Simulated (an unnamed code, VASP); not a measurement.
**TaC: VASP beside the unnamed code**

Wanted: the spread between two codes on one cell, functional and k mesh. The cell is taken from a series of runs on this material, whose earlier steps may have relaxed, scaled, displaced or heated it; both programs get it as it stands.

Method: plane waves, with VASP 6.6.1 beside it; PBEsol, in the unnamed code.

### 1. The starting structure

The structure is trigonal, space group R-3m (No. 166). The conventional cell has a = 3.014 Å, b = 3.014 Å, c = 7.926 Å, α = 90.00°, β = 90.00°, γ = 120.00°. Nearest to C lie 6 Ta at 2.18 Å. Ta has 6 C at 2.18 Å nearest. Farther neighbours are not listed.

### 2. The unnamed code: zone-centre phonons, PBEsol

The unnamed code runs on its PAW soft_1 files.

Second derivatives magnify differences that forces hide, and they need a tight electronic threshold.

File input.yaml:

```yaml
crystal:
  lattice:
    - [0.1048077698, 2.2357787249, 2.2357787249]
    - [2.2357787249, 0.1048077698, 2.2357787249]
    - [2.2357787249, 2.2357787249, 0.1048077698]
  atoms:
    - { symbol: C, position: [0.5, 0.5, 0.5] }
    - { symbol: Ta, position: [0.0, 0.0, 0.0] }
kpoints:
  mp_grid: { grid: [16, 16, 16] }
hamiltonian:
  xc: pbesol
  pseudopotentials: { kind: paw, paw: { folder: soft_1 }, xc_functional: pbe }
scf:
  occupations: { method: methfessel_paxton, width: 0.2 }
output:
  eigenvalues: true
phonons:
  method: dfpt
```

Launch:

```console
dft run input.yaml --threads 4 --pin off --max-ram 10240MiB --backend cpu --events-out ev --progress --plain --runs-dir out
```

Numbers of over 12 decimals in the logs are rounded to 6 here.

What it wrote:

```text
Engine: dft, aarch64-unknown-linux-gnu
Pseudopotentials: kind: paw
Pseudopotential: C, paw, valence charge 4, recommended cutoff 420 eV (normal), soft_1/C.paw
Pseudopotential: Ta, paw, valence charge 13, recommended cutoff 420 eV (normal), soft_1/Ta.paw
Functional definition: PBEsol
  exchange = pbesol_x
  correlation = pbesol_c
Crystal: 2 atoms, lattice volume = 20.781 Å³
Basis set: ecut = 420 eV, 399 PW (Γ), exchange–correlation on 48×48×48 points (8 copies of the dense FFT grid, shifted against one another)
Bands: 13, of which v1, the nominal top of the filled ones, is band 9 counted from 1 (8 counted from 0)
Symmetry: 12 space group operations
k-points: 1098 of 4096 (irreducible under 2 space group operations, time reversal used)
Non-local potential: C, projectors of the file, l = 0: 2, l = 1: 2, l = 2: 1
Non-local potential: Ta, projectors of the file, l = 0: 3, l = 1: 2, l = 2: 2, l = 3: 1
PAW form: soft (Blöchl's): semilocal exchange-correlation on the pseudo side does not see the compensation charge
PAW frozen core: C, regenerated for the run's functional, and the local potential with it (the file was generated under x = pbe(κ = 0.804, μ = 0.219515), c = pbe(β = 0.066725))
PAW frozen core: Ta, regenerated for the run's functional, and the local potential with it (the file was generated under x = pbe(κ = 0.804, μ = 0.219515), c = pbe(β = 0.066725))
PAW one-centre angular grid: C, 110 points (default); XC on 64 Gauss nodes
PAW one-centre angular grid: Ta, 590 points (default); XC on 64 Gauss nodes
Initial density: superposition of atomic densities (chi_scale 0.1, normalization cell, long waves kept (reshape's long-wave potential 0.00 eV rms))
Initial wavefunctions: pseudopotential atomic-orbital guess
Functional: x = pbesol(κ = 0.804, μ = 0.123457), c = pbesol(β = 0.046)
SCF iter   1: F=—  HF=-10056.186013 eV  |F-HF|=—  |Δ(HF+E_count)|=         —  Δρ=1.09e-1  dr2=3.36e0  ethr=3.10e-3  ⟨swp⟩=5.0  Hψ=69587  notcnv=0
preconditioner: auto → none  [metal: Δε(μ)=0.017 eV  Ē_g=11.563 eV  σ=0.200 eV  W_gap=0.07  n_scr=8 (ndim 8)  ℏωp=24.4 eV  f_vac=0.000  D(μ)=0.59/eV (n_scr^D=0)  sad-step TF]
SCF iter   2: F=—  HF=-10055.744181 eV  |F-HF|=—  |Δ(HF+E_count)|=   4.42e-1  S|Δr|=    0.00e0  Δρ=7.59e-2  dr2=1.64e0  ethr=3.10e-3  ⟨swp⟩=5.0  Hψ=109049  notcnv=0
automatic band count: the SCF goes on with 17 bands, as 13 were too few: they end inside the smearing window of the response
SCF iter   3: F=—  HF=-10055.304583 eV  |F-HF|=—  |Δ(HF+E_count)|=   4.40e-1  S|Δr|=    0.00e0  Δρ=5.82e-3  dr2=5.97e-3  ethr=3.10e-3  ⟨swp⟩=2.0  Hψ=33358  notcnv=0  defer=3265
SCF iter   4: F=—  HF=-10055.304007 eV  |F-HF|=—  |Δ(HF+E_count)|=   5.76e-4  S|Δr|=    0.00e0  Δρ=6.82e-4  dr2=5.50e-5  ethr=3.51e-5  ⟨swp⟩=2.2  Hψ=19376  notcnv=0  defer=3263
SCF iter   5: F=—  HF=-10055.304033 eV  |F-HF|=—  |Δ(HF+E_count)|=   2.59e-5  S|Δr|=    0.00e0  Δρ=8.37e-5  dr2=4.38e-7  ethr=3.24e-7  ⟨swp⟩=2.2  Hψ=23934  notcnv=0  defer=3263
SCF iter   6: F=—  HF=-10055.304034 eV  |F-HF|=—  |Δ(HF+E_count)|=   7.32e-7  S|Δr|=    0.00e0  Δρ=7.48e-6  dr2=2.93e-9  ethr=2.58e-9  ⟨swp⟩=2.3  Hψ=24710  notcnv=0  defer=3263
SCF iter   7: F=—  HF=-10055.304034 eV  |F-HF|=—  |Δ(HF+E_count)|=  8.84e-10  S|Δr|=    0.00e0  Δρ=9.42e-7  dr2=1.99e-10  ethr=1.72e-11  ⟨swp⟩=2.5  Hψ=22177  notcnv=0  defer=3263
SCF iter   8: F=-10055.304034 eV  HF=-10055.304034 eV  |F-HF|=1.82e-12  |Δ(HF+E_count)|=  7.64e-11  S|Δr|=    0.00e0  Δρ=1.55e-7  dr2=3.01e-12  ethr=1.00e-12  ⟨swp⟩=8.9  Hψ=98056  notcnv=0
SCF 1 converged in 8 iterations: F = -10055.304034 eV  dr2 = 3.01e-12
  greatest PAW one-centre occupation: 0.999 electrons in one spin orbital (limit 2), on the Ta atom at site 1 (counted from 0), in its partial waves of l = 0
DFPT response loops at Γ: preconditioner auto → Kerker (q_TF=auto, 2.638 Å⁻¹) (partly filled bands, converged f_vac=0.000); β = 1.00, the filter's whole step (`scf.mixing.beta` (0.50) is not read by the response loops under this deck's `scf.mixing.preconditioner`; to damp them name `kerker` or `kerker_dos`, under which they read `scf.mixing.beta`, and type it under 1.00, their step now; both keys bind the ground state too); Broyden in place of MSR1
SCF converged after 8 iterations
Stability not checked: this state was not tested for a lower state beside it, because cold or Methfessel-Paxton smearing, or corrected tetrahedra, fill the levels in a way that the test cannot read (fill_not_monotonic; see scf.lower_state_search)
Free energy (F): -10055.304034 eV
Harris-Foulkes:  -10055.304034 eV  (|F-HF|=1.82e-12)
Internal energy: -10055.303644 eV  (E = F + TS)
E sigma→0 (E₀):  -10055.303936 eV
Entropy (-TS):   -0.000390 eV (-0.195 meV/atom)
Fermi energy:    21.076772 eV
Step filling:    the computed levels leave a gap of 0.0000 eV = 0.0 smearing widths at the electron count; against every level under it full and every level over it empty, smearing changes F+E_penalty+E_count by +0.329 meV and its σ→0 estimate by +0.427 meV
--- Per-component energies (eV) ---
  E_band       = -45.646520
  E_kinetic    = 485.153702
  E_local      = -509.424521  (includes V_loc(G=0)·N_el)
  E_nonlocal   = 15.457860
  E_hartree    = 185.742343
  E_xc         = -368.515094
  E_vxc        = -295.167435  (∫ρ·V_xc dr)
  E_paw        = -8277.783429  (= ΣΔE_a)
  E_vpaw       = -113.150923  (= ΣTr[D̂ρ^β])
  E_aug_tail   = 0.000109  (compensation charges beyond the density's cutoff)
  E_ewald      = -1586.169429
  E_core_change = 0.234813  (= ΣΔE_core)
  E_smearing   = -0.000390  (= −TS)
  E_closure    = 0.000000  (closes the sum)
  Σ components = -10055.304034   (vs F -10055.304034, Δ=0.00e0)
--- Band table (eV; the first three rows and the last of 1098) ---
  k-point 0: bands = [... 5 lower, 18.8790, 19.9738, 19.9738, 20.2412, 20.8535, 20.8535, 21.9460, 21.9460, ... 4 higher]
  k-point 1: bands = [... 5 lower, 18.7697, 19.2398, 19.8165, 19.9410, 20.3088, 21.1153, 22.7934, 22.8937, ... 4 higher]
  k-point 2: bands = [... 5 lower, 18.0660, 18.1886, 18.8422, 19.8689, 20.5646, 21.4931, 24.2448, 24.3372, ... 4 higher]
  k-point 1097: bands = [... 5 lower, 11.8631, 15.8180, 15.8180, 23.7530, 23.7530, 24.7082, 27.1120, 31.3157, ... 4 higher]
--- Phonons (Γ-DFPT): 2 representative perturbations + reference, on 1098 of 4096 k-points (Σ response iterations 6) ---
  k mesh reduced under 2 symmetry operations, with k and −k counted as one. Each operation leaves every solved perturbation unchanged. A smaller set is not used because it would not reduce the number of displacements times k-points to solve
  ASR residual: 7.673e-5 → 0.000e0 eV/Å²; symmetrization residual: 4.505e-7 eV/Å²
  ASR residual per site (eV/Å²): 7.67e-5 1.86e-5
  Γ frequencies (cm⁻¹): 0.00 0.00 0.00 607.91 618.97 618.97
  non-analytic LO–TO correction: not included (Born effective charges unavailable; polar crystals: no LO–TO splitting at Γ)
```

The job ended after 26 s (4 threads of Arm Neoverse V1, shared host; peak memory 1.1 GiB).

### 3. VASP: zone-centre phonons, PBEsol

The same cell, functional, mesh and smearing now go to VASP, with its own data sets.

Lines of VASP's logs that name or quote its potential files are left out.

File INCAR:

```
SYSTEM = TaC
PREC = Accurate
ENCUT = 600
EDIFF = 1E-08
NELM = 120
ISMEAR = 1
SIGMA = 0.2
LREAL = .FALSE.
ALGO = Normal
GGA = PS
NBANDS = 13
LASPH = .TRUE.
LORBIT = 11
LWAVE = .FALSE.
LCHARG = .FALSE.
ISIF = 2
IBRION = 8
GGA_COMPAT = .FALSE.
KPAR = 2
```

File POSCAR:

```
TaC
1.0
    0.1048077698      2.2357787249      2.2357787249
    2.2357787249      0.1048077698      2.2357787249
    2.2357787249      2.2357787249      0.1048077698
C Ta
1 1
Direct
    0.5000000000      0.5000000000      0.5000000000
    0.0000000000      0.0000000000      0.0000000000
```

File KPOINTS:

```
Automatic mesh
0
Gamma
16 16 16
0 0 0
```

The projector-augmented-wave data sets are C and Ta_pv (PBE family, release 64).

Launch:

```console
mpirun -np 2 vasp_std
```

What it wrote:

```text
[banner, memory and clock lines left out]
running    2 mpi-ranks, on    1 nodes
 distrk:  each k-point on    1 cores,    2 groups
 distr:  one band on    1 cores,    1 groups

 POSCAR found type information on POSCAR C Ta
 POSCAR found :  2 types and       2 ions
|                                                                             |
|               ----> ADVICE to this user running VASP <----                  |
|                                                                             |
|     You enforced a specific xc type in the INCAR file but a different       |
|     [... a line on the potential file left out ...]
|     I HOPE YOU KNOW WHAT YOU ARE DOING!                                     |
|                                                                             |

 LDA part: xc-table for (Slater+PW92), standard interpolation
 POSCAR, INCAR and KPOINTS ok, starting setup
 FFT: planning ... GRIDC
 FFT: planning ... GRID_SOFT
 FFT: planning ... GRID
 WAVECAR not read
 entering main loop
       N       E                     dE             d eps       ncg     rms          rms(c)
DAV:   1     0.880633484741E+02    0.88063E+02   -0.86830E+03 10842   0.127E+03
DAV:   2    -0.235918966519E+02   -0.11166E+03   -0.10678E+03 12993   0.324E+02
DAV:   3    -0.265826390739E+02   -0.29907E+01   -0.29555E+01 13330   0.471E+01
DAV:   4    -0.266032562041E+02   -0.20617E-01   -0.20591E-01 12088   0.414E+00
DAV:   5    -0.266033771278E+02   -0.12092E-03   -0.12092E-03 13215   0.297E-01    0.278E+01
DAV:   6    -0.234273765656E+02    0.31760E+01   -0.79697E+00 12715   0.262E+01    0.107E+01
DAV:   7    -0.233935405226E+02    0.33836E-01   -0.40419E-01 12502   0.501E+00    0.667E+00
DAV:   8    -0.233654583648E+02    0.28082E-01   -0.82559E-02 12987   0.215E+00    0.112E+00
DAV:   9    -0.233612082138E+02    0.42502E-02   -0.11243E-02 12672   0.692E-01    0.108E-01
DAV:  10    -0.233611863356E+02    0.21878E-04   -0.63657E-04 13248   0.312E-01    0.417E-02
DAV:  11    -0.233611549089E+02    0.31427E-04   -0.56287E-05 13025   0.763E-02    0.868E-03
DAV:  12    -0.233611546232E+02    0.28565E-06   -0.72100E-06 13067   0.244E-02    0.318E-03
DAV:  13    -0.233611543202E+02    0.30309E-06   -0.25275E-07 13137   0.459E-03    0.234E-03
DAV:  14    -0.233611542946E+02    0.25512E-07   -0.40038E-08 12697   0.170E-03    0.256E-04
DAV:  15    -0.233611542997E+02   -0.50352E-08   -0.16497E-09  5961   0.396E-04
   1 F= -.23361154E+02 E0= -.23360974E+02  d E =-.540853E-03
 Linear response reoptimize wavefunctions to high precision
DAV:   1    -0.233611542988E+02    0.85538E-09   -0.20957E-10  7081   0.147E-04
DAV:   2    -0.233611542988E+02   -0.90949E-11   -0.13585E-11  5586   0.345E-05
 Linear response DOF=           2
 Linear response progress:
  Degree of freedom:   1/  2
       N       E                     dE             d eps       ncg     rms          rms(c)
RMM:   1    -0.126020818633E+00   -0.12602E+00    0.25963E-02 63505   0.220E+00
RMM:   2    -0.120915148760E+00    0.51057E-02   -0.35216E-03 49531   0.418E-01    0.159E-01
RMM:   3    -0.121215506023E+00   -0.30036E-03   -0.90832E-04 43932   0.191E-01    0.744E-02
RMM:   4    -0.122120278954E+00   -0.90477E-03   -0.48136E-04 46511   0.133E-01    0.170E-02
RMM:   5    -0.122161414620E+00   -0.41136E-04   -0.19216E-05 51553   0.341E-02    0.358E-03
RMM:   6    -0.122175980030E+00   -0.14565E-04   -0.15759E-06 52511   0.786E-03    0.131E-03
RMM:   7    -0.122167313101E+00    0.86669E-05   -0.17139E-07 53450   0.238E-03    0.231E-04
RMM:   8    -0.122169649444E+00   -0.23363E-05   -0.25441E-08 54341   0.771E-04    0.117E-04
RMM:   9    -0.122168435869E+00    0.12136E-05   -0.72440E-09 52890   0.291E-04    0.156E-05
RMM:  10    -0.122168429873E+00    0.59959E-08   -0.10080E-08 59484   0.943E-05    0.762E-06
 first order change of Fermi-energy  -0.25081E-05
 force on displaced ion       1 direction 1 : -15.730   0.177   0.177
 Linear response progress:
  Degree of freedom:   2/  2
       N       E                     dE             d eps       ncg     rms          rms(c)
RMM:   1    -0.138904398899E+00   -0.13890E+00    0.10863E+01 29161   0.264E+01
RMM:   2    -0.168463636952E+00   -0.29559E-01   -0.26732E-02 44343   0.158E+00    0.123E-01
RMM:   3    -0.167504626830E+00    0.95901E-03   -0.20975E-03 53718   0.351E-01    0.609E-02
RMM:   4    -0.166733190232E+00    0.77144E-03   -0.26820E-04 57702   0.129E-01    0.204E-02
RMM:   5    -0.166497666032E+00    0.23552E-03   -0.24903E-05 58674   0.296E-02    0.493E-03
RMM:   6    -0.166480133955E+00    0.17532E-04   -0.38129E-06 56390   0.101E-02    0.101E-03
RMM:   7    -0.166477382737E+00    0.27512E-05   -0.68038E-07 59927   0.326E-03    0.357E-04
RMM:   8    -0.166478200943E+00   -0.81821E-06   -0.95821E-07 59046   0.132E-03    0.108E-04
RMM:   9    -0.166479345941E+00   -0.11450E-05   -0.60517E-07 56618   0.622E-04    0.306E-05
RMM:  10    -0.166479593713E+00   -0.24777E-06   -0.35290E-07 60366   0.305E-04    0.148E-05
RMM:  11    -0.166479768211E+00   -0.17450E-06   -0.18409E-07 61131   0.161E-04    0.237E-06
RMM:  12    -0.166479756206E+00    0.12006E-07   -0.10225E-07 61294   0.868E-05    0.180E-06
RMM:  13    -0.166479752043E+00    0.41629E-08   -0.59552E-08 48031   0.502E-05    0.295E-06
 first order change of Fermi-energy   0.22976E-03
 force on displaced ion       2 direction 1 : -15.735   0.177   0.177
 Linear response finished
```

Hardware: 2 MPI ranks of AMD EPYC 9R14 (Zen 4), shared host.

OUTCAR, selected parts (step 3):

```text
ion  position               nearest neighbor table
   1  0.500  0.500  0.500-   2 2.18   2 2.18   2 2.18   2 2.18   2 2.18   2 2.18
   2  0.000  0.000  0.000-   1 2.18   1 2.18   1 2.18   1 2.18   1 2.18   1 2.18

  LATTYP: Found a trigonal (rhomboedric) cell.
 ALAT       =     3.1636051716
 COS(alpha) =     0.5462773007

 Subroutine GETGRP returns: Found 12 space group operations
 (whereof 12 operations were pure point group operations)

The static configuration has the point symmetry D_3d.

 Found    417 irreducible k-points:

   k-points           NKPTS =    417   k-points in BZ     NKDIM =    417   number of bands    NBANDS=     13

   dimension x,y,z NGX =    28 NGY =   28 NGZ =   28
   dimension x,y,z NGXF=    56 NGYF=   56 NGZF=   56

   ENCUT  =  600.0 eV  44.10 Ry    6.64 a.u.   6.32  6.32  6.32*2*pi/ulx,y,z

   NELECT =      15.0000    total number of electrons

 k-points in reciprocal lattice and weights: Automatic mesh
   0.00000000  0.00000000  0.00000000       0.000
   0.06250000 -0.00000000 -0.00000000       0.001
   0.12500000 -0.00000000 -0.00000000       0.001
   0.18750000  0.00000000 -0.00000000       0.001
   0.25000000 -0.00000000 -0.00000000       0.001
   0.31250000  0.00000000 -0.00000000       0.001
   0.37500000  0.00000000 -0.00000000       0.001
   0.43750000 -0.00000000 -0.00000000       0.001
   0.50000000 -0.00000000 -0.00000000       0.001
[...]
-0.43750000  0.50000000  0.43750000       0.001
   0.50000000  0.50000000  0.50000000       0.000

 average (electrostatic) potential at core
       1 -46.2629       2 -34.1607

  Total        2.7321028      2.7321028      2.7321028     -1.2986767     -1.2986767     -1.2986767
  in kB      210.6356521    210.6356521    210.6356521   -100.1234692   -100.1234692   -100.1234692
  external PRESSURE =     210.6356521 kB  Pullay stress =       0.0000000 kB

  energy-cutoff  :      600.00
  volume of cell :       20.78
      direct lattice vectors                 reciprocal lattice vectors
     0.104807770  2.235778725  2.235778725    -0.240008426  0.229261227  0.229261227
     2.235778725  0.104807770  2.235778725     0.229261227 -0.240008426  0.229261227
     2.235778725  2.235778725  0.104807770     0.229261227  0.229261227 -0.240008426

 POSITION                                       TOTAL-FORCE (eV/Angst)
 -----------------------------------------------------------------------------------
      2.28818      2.28818      2.28818         0.000000      0.000000      0.000000
      0.00000      0.00000      0.00000         0.000000     -0.000000     -0.000000
 -----------------------------------------------------------------------------------
    total drift:                                0.000000      0.000000      0.000000

 Eigenvectors and eigenvalues of the dynamical matrix
 ----------------------------------------------------

   1 f  =   18.578558 THz   116.732521 2PiTHz  619.713978 cm-1    76.834706 meV
             X         Y         Z           dx          dy          dz
      2.288183  2.288183  2.288183     0.684739   -0.684739   -0.000000
      0.000000  0.000000  0.000000    -0.176445    0.176445   -0.000000

   2 f  =   18.578558 THz   116.732521 2PiTHz  619.713978 cm-1    76.834706 meV
             X         Y         Z           dx          dy          dz
      2.288183  2.288183  2.288183    -0.395334   -0.395334    0.790668
      0.000000  0.000000  0.000000     0.101870    0.101870   -0.203741

   3 f  =   18.266677 THz   114.772915 2PiTHz  609.310752 cm-1    75.544871 meV
             X         Y         Z           dx          dy          dz
      2.288183  2.288183  2.288183    -0.559087   -0.559087   -0.559087
      0.000000  0.000000  0.000000     0.144064    0.144064    0.144064

   4 f/i=    0.000654 THz     0.004111 2PiTHz    0.021825 cm-1     0.002706 meV
             X         Y         Z           dx          dy          dz
      2.288183  2.288183  2.288183     0.144064    0.144065    0.144064
      0.000000  0.000000  0.000000     0.559087    0.559088    0.559087

   5 f/i=    0.000734 THz     0.004609 2PiTHz    0.024470 cm-1     0.003034 meV
             X         Y         Z           dx          dy          dz
      2.288183  2.288183  2.288183    -0.120238    0.202561   -0.082324
      0.000000  0.000000  0.000000    -0.466613    0.786092   -0.319480

   6 f/i=    0.000734 THz     0.004609 2PiTHz    0.024470 cm-1     0.003034 meV
             X         Y         Z           dx          dy          dz
      2.288183  2.288183  2.288183     0.164479    0.021889   -0.186368
      0.000000  0.000000  0.000000     0.638302    0.084947   -0.723249

 ELASTIC MODULI CONTR FROM IONIC RELAXATION (kBar)
 Direction    XX          YY          ZZ          XY          YZ          ZX
 --------------------------------------------------------------------------------
 XX           0.0000      0.0000      0.0000      0.0000      0.0000      0.0000
 YY           0.0000      0.0000      0.0000      0.0000      0.0000      0.0000
 ZZ           0.0000      0.0000      0.0000      0.0000      0.0000      0.0000
 XY           0.0000      0.0000      0.0000      0.0000      0.0000      0.0000
 YZ           0.0000      0.0000      0.0000      0.0000      0.0000      0.0000
 ZX           0.0000      0.0000      0.0000      0.0000      0.0000      0.0000
 --------------------------------------------------------------------------------
```

### 4. Differences

Known differences besides the potentials themselves: the data sets hold 17 valence electrons in the unnamed code (on its PAW soft_1 files) and 15 in VASP; the cutoff is 420 eV in the unnamed code and 600 eV in VASP; the unnamed code makes its cores anew for this functional, VASP keeps those of its PBE data sets. Total energies have different zeros and are not compared.

Both answers:

```csv
quantity,unnamed code,VASP,difference
optical mode 1 (cm⁻¹),607.9,609.3,-0.23 %
optical mode 2 to 3 (cm⁻¹),619.0,619.7,-0.12 %
```

Modes are paired by rising frequency, not by their patterns, so a pair may set unlike modes beside each other; they are those without the splitting of longitudinal modes.

### 5. Results

| Property | Result |
| --- | --- |
| r.m.s. difference of the optical zone-centre modes, each program's sorted by frequency (zone-centre phonons, PBEsol) | 1.0 cm⁻¹ |

**Reading.** The r.m.s. difference of the optical zone-centre modes, each program's sorted by frequency is 1.0 cm⁻¹ (zone-centre phonons, PBEsol). The data sets hold unlike numbers of valence electrons (17 in the unnamed code and 15 in VASP), so part of the differences may come from the potentials. How closely two codes agree says nothing of how well the functional describes the real material.

[Lines on the potential files, build, host, timing and source positions are cut from VASP's logs without a mark.]

[Logs are printed without paths, hosts, clocks, repeated set-up lines and the standing remarks that a program may print on its own settings, such as how far it seeks lower states.]

[Hosts, paths, dates, database ids (printed as entryN), source tags and the programs' standing remarks are cut or masked in the printed files.]

[VASP runs that did not converge can be left out without a line of their own.]
